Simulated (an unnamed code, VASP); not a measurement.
# Cross-check of CdS (Greenockite) between VASP and the unnamed code, part 2 of 3

Wanted: the spread between two codes on one cell, functional and k mesh. The cell is taken from a series of runs on this material, whose earlier steps may have relaxed, scaled, displaced or heated it; both programs get it as it stands.

VASP 6.6.1 and the unnamed code.

So far: The starting structure; VASP: zone-centre phonons, PBE.

## (2) VASP: zone-centre phonons, PBE (continued)

Level of this step: PBE; plane waves and PAW (S, Cd) (VASP).

From OUTCAR (step 2):

```text
ion  position               nearest neighbor table
   1  0.333  0.667  0.376-   4 2.51   4 2.51   4 2.51   3 2.52
   2  0.667  0.333  0.876-   3 2.51   3 2.51   3 2.51   4 2.52
   3  0.333  0.667  0.999-   2 2.51   2 2.51   2 2.51   1 2.52
   4  0.667  0.333  0.499-   1 2.51   1 2.51   1 2.51   2 2.52

  LATTYP: Found a hexagonal cell.
 ALAT       =     4.1105128216
 C/A-ratio  =     1.6280975876

 Subroutine GETGRP returns: Found 12 space group operations
 (whereof  6 operations were pure point group operations)

The static configuration has the point symmetry C_3v.
 The point group associated with its full space group is C_6v.

 Found    135 irreducible k-points:

   k-points           NKPTS =    135   k-points in BZ     NKDIM =    135   number of bands    NBANDS=     24

   dimension x,y,z NGX =    30 NGY =   30 NGZ =   50
   dimension x,y,z NGXF=    60 NGYF=   60 NGZF=  100

   ENCUT  =  500.0 eV  36.75 Ry    6.06 a.u.   7.49  7.49 12.20*2*pi/ulx,y,z

   NELECT =      36.0000    total number of electrons

 k-points in reciprocal lattice and weights: Automatic mesh
   0.00000000  0.00000000  0.00000000       0.001
   0.06666667  0.00000000  0.00000000       0.003
   0.13333333  0.00000000  0.00000000       0.003
   0.20000000  0.00000000  0.00000000       0.003
   0.26666667  0.00000000  0.00000000       0.003
   0.33333333 -0.00000000  0.00000000       0.003
   0.40000000  0.00000000  0.00000000       0.003
   0.46666667  0.00000000  0.00000000       0.003
   0.06666667  0.06666667  0.00000000       0.003
[...]
-2.055256411  3.559808526  0.000000000     0.000000000  0.280913985  0.000000000
     0.000000000  0.000000000  6.692316009     0.000000000  0.000000000  0.149425102

 POSITION                                       TOTAL-FORCE (eV/Angst)
 -----------------------------------------------------------------------------------
      0.00000      2.37321      2.51415         0.000000     -0.000000     -0.002014
      2.05526      1.18660      5.86031        -0.000000      0.000000     -0.002014
      0.00000      2.37321      6.68778        -0.000000      0.000000      0.002014
      2.05526      1.18660      3.34163         0.000000     -0.000000      0.002014
 -----------------------------------------------------------------------------------
    total drift:                                0.000000     -0.000000      0.000337

 MACROSCOPIC STATIC DIELECTRIC TENSOR (including local field effects in DFT)
 ------------------------------------------------------
           5.948594    -0.000000     0.000000
          -0.000000     5.948594     0.000000
          -0.000000     0.000000     6.042357
 ------------------------------------------------------

 PIEZOELECTRIC TENSOR (including local field effects)  for field in x, y, z        (C/m^2)
          XX          YY          ZZ          XY          YZ          ZX
  --------------------------------------------------------------------------------
  x    -0.00000    -0.00000     0.00000    -0.00000     0.00000     0.33529
  y     0.00000    -0.00000     0.00000     0.00000     0.33529     0.00000
  z     0.32768     0.32768    -0.67166     0.00000     0.00000     0.00000

 BORN EFFECTIVE CHARGES (including local field effects) (in |e|, cummulative output)
 ---------------------------------------------------------------------------------
 ion    1
    1    -2.11040     0.00000     0.00000
    2    -0.00000    -2.11040     0.00000
    3     0.00000     0.00000    -2.20052
 ion    2
    1    -2.11040     0.00000     0.00000
    2    -0.00000    -2.11040     0.00000
    3     0.00000    -0.00000    -2.20052
 ion    3
    1     2.11040    -0.00000     0.00000
    2     0.00000     2.11040     0.00000
    3     0.00000     0.00000     2.20052
 ion    4
    1     2.11040     0.00000     0.00000
    2     0.00000     2.11040     0.00000
    3     0.00000     0.00000     2.20052

 Eigenvectors and eigenvalues of the dynamical matrix
 ----------------------------------------------------

   1 f  =    9.244997 THz    58.088031 2PiTHz  308.379916 cm-1    38.234219 meV
             X         Y         Z           dx          dy          dz
      0.000000  2.373206  2.514150    -0.000000   -0.000000   -0.693583
      2.055256  1.186603  5.860308     0.000000    0.000000    0.693583
      0.000000  2.373206  6.687784    -0.000000   -0.000000    0.137631
      2.055256  1.186603  3.341626     0.000000    0.000000   -0.137631

   2 f  =    7.865886 THz    49.422819 2PiTHz  262.377710 cm-1    32.530675 meV
             X         Y         Z           dx          dy          dz
      0.000000  2.373206  2.514150    -0.000029   -0.640556    0.000000
      2.055256  1.186603  5.860308     0.000029    0.640556    0.000000
      0.000000  2.373206  6.687784    -0.000014   -0.299480   -0.000000
      2.055256  1.186603  3.341626     0.000014    0.299480   -0.000000

   3 f  =    7.865886 THz    49.422819 2PiTHz  262.377710 cm-1    32.530675 meV
             X         Y         Z           dx          dy          dz
      0.000000  2.373206  2.514150    -0.640556    0.000029   -0.000000
      2.055256  1.186603  5.860308     0.640556   -0.000029   -0.000000
      0.000000  2.373206  6.687784    -0.299480    0.000014    0.000000
      2.055256  1.186603  3.341626     0.299480   -0.000014    0.000000

   4 f  =    7.445267 THz    46.779991 2PiTHz  248.347370 cm-1    30.791136 meV
             X         Y         Z           dx          dy          dz
      0.000000  2.373206  2.514150     0.000006    0.623277   -0.000000
      2.055256  1.186603  5.860308     0.000006    0.623277   -0.000000
      0.000000  2.373206  6.687784    -0.000003   -0.333955    0.000000
      2.055256  1.186603  3.341626    -0.000003   -0.333955    0.000000

   5 f  =    7.445267 THz    46.779991 2PiTHz  248.347370 cm-1    30.791136 meV
             X         Y         Z           dx          dy          dz
      0.000000  2.373206  2.514150     0.623277   -0.000006    0.000000
      2.055256  1.186603  5.860308     0.623277   -0.000006    0.000000
      0.000000  2.373206  6.687784    -0.333955    0.000003   -0.000000
      2.055256  1.186603  3.341626    -0.333955    0.000003   -0.000000

   6 f  =    7.228647 THz    45.418927 2PiTHz  241.121703 cm-1    29.895268 meV
             X         Y         Z           dx          dy          dz
      0.000000  2.373206  2.514150    -0.000000    0.000000    0.623556
      2.055256  1.186603  5.860308    -0.000000    0.000000    0.623556
      0.000000  2.373206  6.687784     0.000000   -0.000000   -0.333433
      2.055256  1.186603  3.341626     0.000000   -0.000000   -0.333433

   7 f  =    4.094540 THz    25.726755 2PiTHz  136.579159 cm-1    16.933650 meV
             X         Y         Z           dx          dy          dz
      0.000000  2.373206  2.514150    -0.000000   -0.000000    0.137631
      2.055256  1.186603  5.860308    -0.000000   -0.000000   -0.137631
      0.000000  2.373206  6.687784     0.000000    0.000000    0.693583
      2.055256  1.186603  3.341626    -0.000000   -0.000000   -0.693583

   8 f  =    1.084304 THz     6.812882 2PiTHz   36.168481 cm-1     4.484318 meV
             X         Y         Z           dx          dy          dz
      0.000000  2.373206  2.514150     0.000302   -0.299480   -0.000000
      2.055256  1.186603  5.860308    -0.000302    0.299480   -0.000000
      0.000000  2.373206  6.687784    -0.000646    0.640555   -0.000000
      2.055256  1.186603  3.341626     0.000646   -0.640555   -0.000000

   9 f  =    1.084304 THz     6.812882 2PiTHz   36.168481 cm-1     4.484318 meV
             X         Y         Z           dx          dy          dz
      0.000000  2.373206  2.514150    -0.299480   -0.000302    0.000000
      2.055256  1.186603  5.860308     0.299480    0.000302    0.000000
      0.000000  2.373206  6.687784     0.640555    0.000646    0.000000
      2.055256  1.186603  3.341626    -0.640555   -0.000646    0.000000

  10 f/i=    0.003567 THz     0.022414 2PiTHz    0.118995 cm-1     0.014753 meV
             X         Y         Z           dx          dy          dz
      0.000000  2.373206  2.514150     0.000000   -0.000000   -0.333433
      2.055256  1.186603  5.860308     0.000000   -0.000000   -0.333433
      0.000000  2.373206  6.687784     0.000000   -0.000000   -0.623556
      2.055256  1.186603  3.341626     0.000000   -0.000000   -0.623556

  11 f/i=    0.009906 THz     0.062242 2PiTHz    0.330434 cm-1     0.040969 meV
             X         Y         Z           dx          dy          dz
      0.000000  2.373206  2.514150    -0.331214    0.042698   -0.000000
      2.055256  1.186603  5.860308    -0.331214    0.042698   -0.000000
      0.000000  2.373206  6.687784    -0.618161    0.079689   -0.000000
      2.055256  1.186603  3.341626    -0.618161    0.079689   -0.000000

  12 f/i=    0.009906 THz     0.062242 2PiTHz    0.330434 cm-1     0.040969 meV
             X         Y         Z           dx          dy          dz
      0.000000  2.373206  2.514150     0.042698    0.331214   -0.000000
      2.055256  1.186603  5.860308     0.042698    0.331214   -0.000000
      0.000000  2.373206  6.687784     0.079689    0.618161   -0.000000
      2.055256  1.186603  3.341626     0.079689    0.618161   -0.000000

 MACROSCOPIC STATIC DIELECTRIC TENSOR IONIC CONTRIBUTION
 ------------------------------------------------------
           2.903623     0.000000    -0.000000
           0.000000     2.903623    -0.000000
          -0.000000    -0.000000     3.352678
 ------------------------------------------------------

 ELASTIC MODULI CONTR FROM IONIC RELAXATION (kBar)
 Direction    XX          YY          ZZ          XY          YZ          ZX
 --------------------------------------------------------------------------------
 XX        -419.6414    162.3150    249.5307     -0.0000      0.0000     -0.0000
 YY         162.3150   -419.6414    249.5307      0.0000      0.0000      0.0000
 ZZ         249.5307    249.5307   -483.9425      0.0000     -0.0000     -0.0000
 XY          -0.0000      0.0000      0.0000   -290.9782     -0.0000     -0.0000
 YZ           0.0000     -0.0000     -0.0000     -0.0000   -118.9181     -0.0000
 ZX          -0.0000      0.0000     -0.0000      0.0000     -0.0000   -125.5920
 --------------------------------------------------------------------------------

 PIEZOELECTRIC TENSOR IONIC CONTR  for field in x, y, z        (C/m^2)
          XX          YY          ZZ          XY          YZ          ZX
  --------------------------------------------------------------------------------
  x    -0.00000     0.00000    -0.00000    -0.00000    -0.00000    -0.56823
  y     0.00000    -0.00000    -0.00000    -0.00000    -0.55293    -0.00000
  z    -0.61801    -0.61801     1.19857    -0.00000     0.00000     0.00000
```

(Part 2 of 3 ends here.)

[Lines on the potential files, build, host, timing and source positions are cut from VASP's logs without a mark.]

[Logs are printed without paths, hosts, clocks, repeated set-up lines and the standing remarks that a program may print on its own settings, such as how far it seeks lower states.]

[Hosts, paths, dates, database ids (printed as entryN), source tags and the programs' standing remarks are cut or masked in the printed files.]

[VASP runs that did not converge can be left out without a line of their own.]
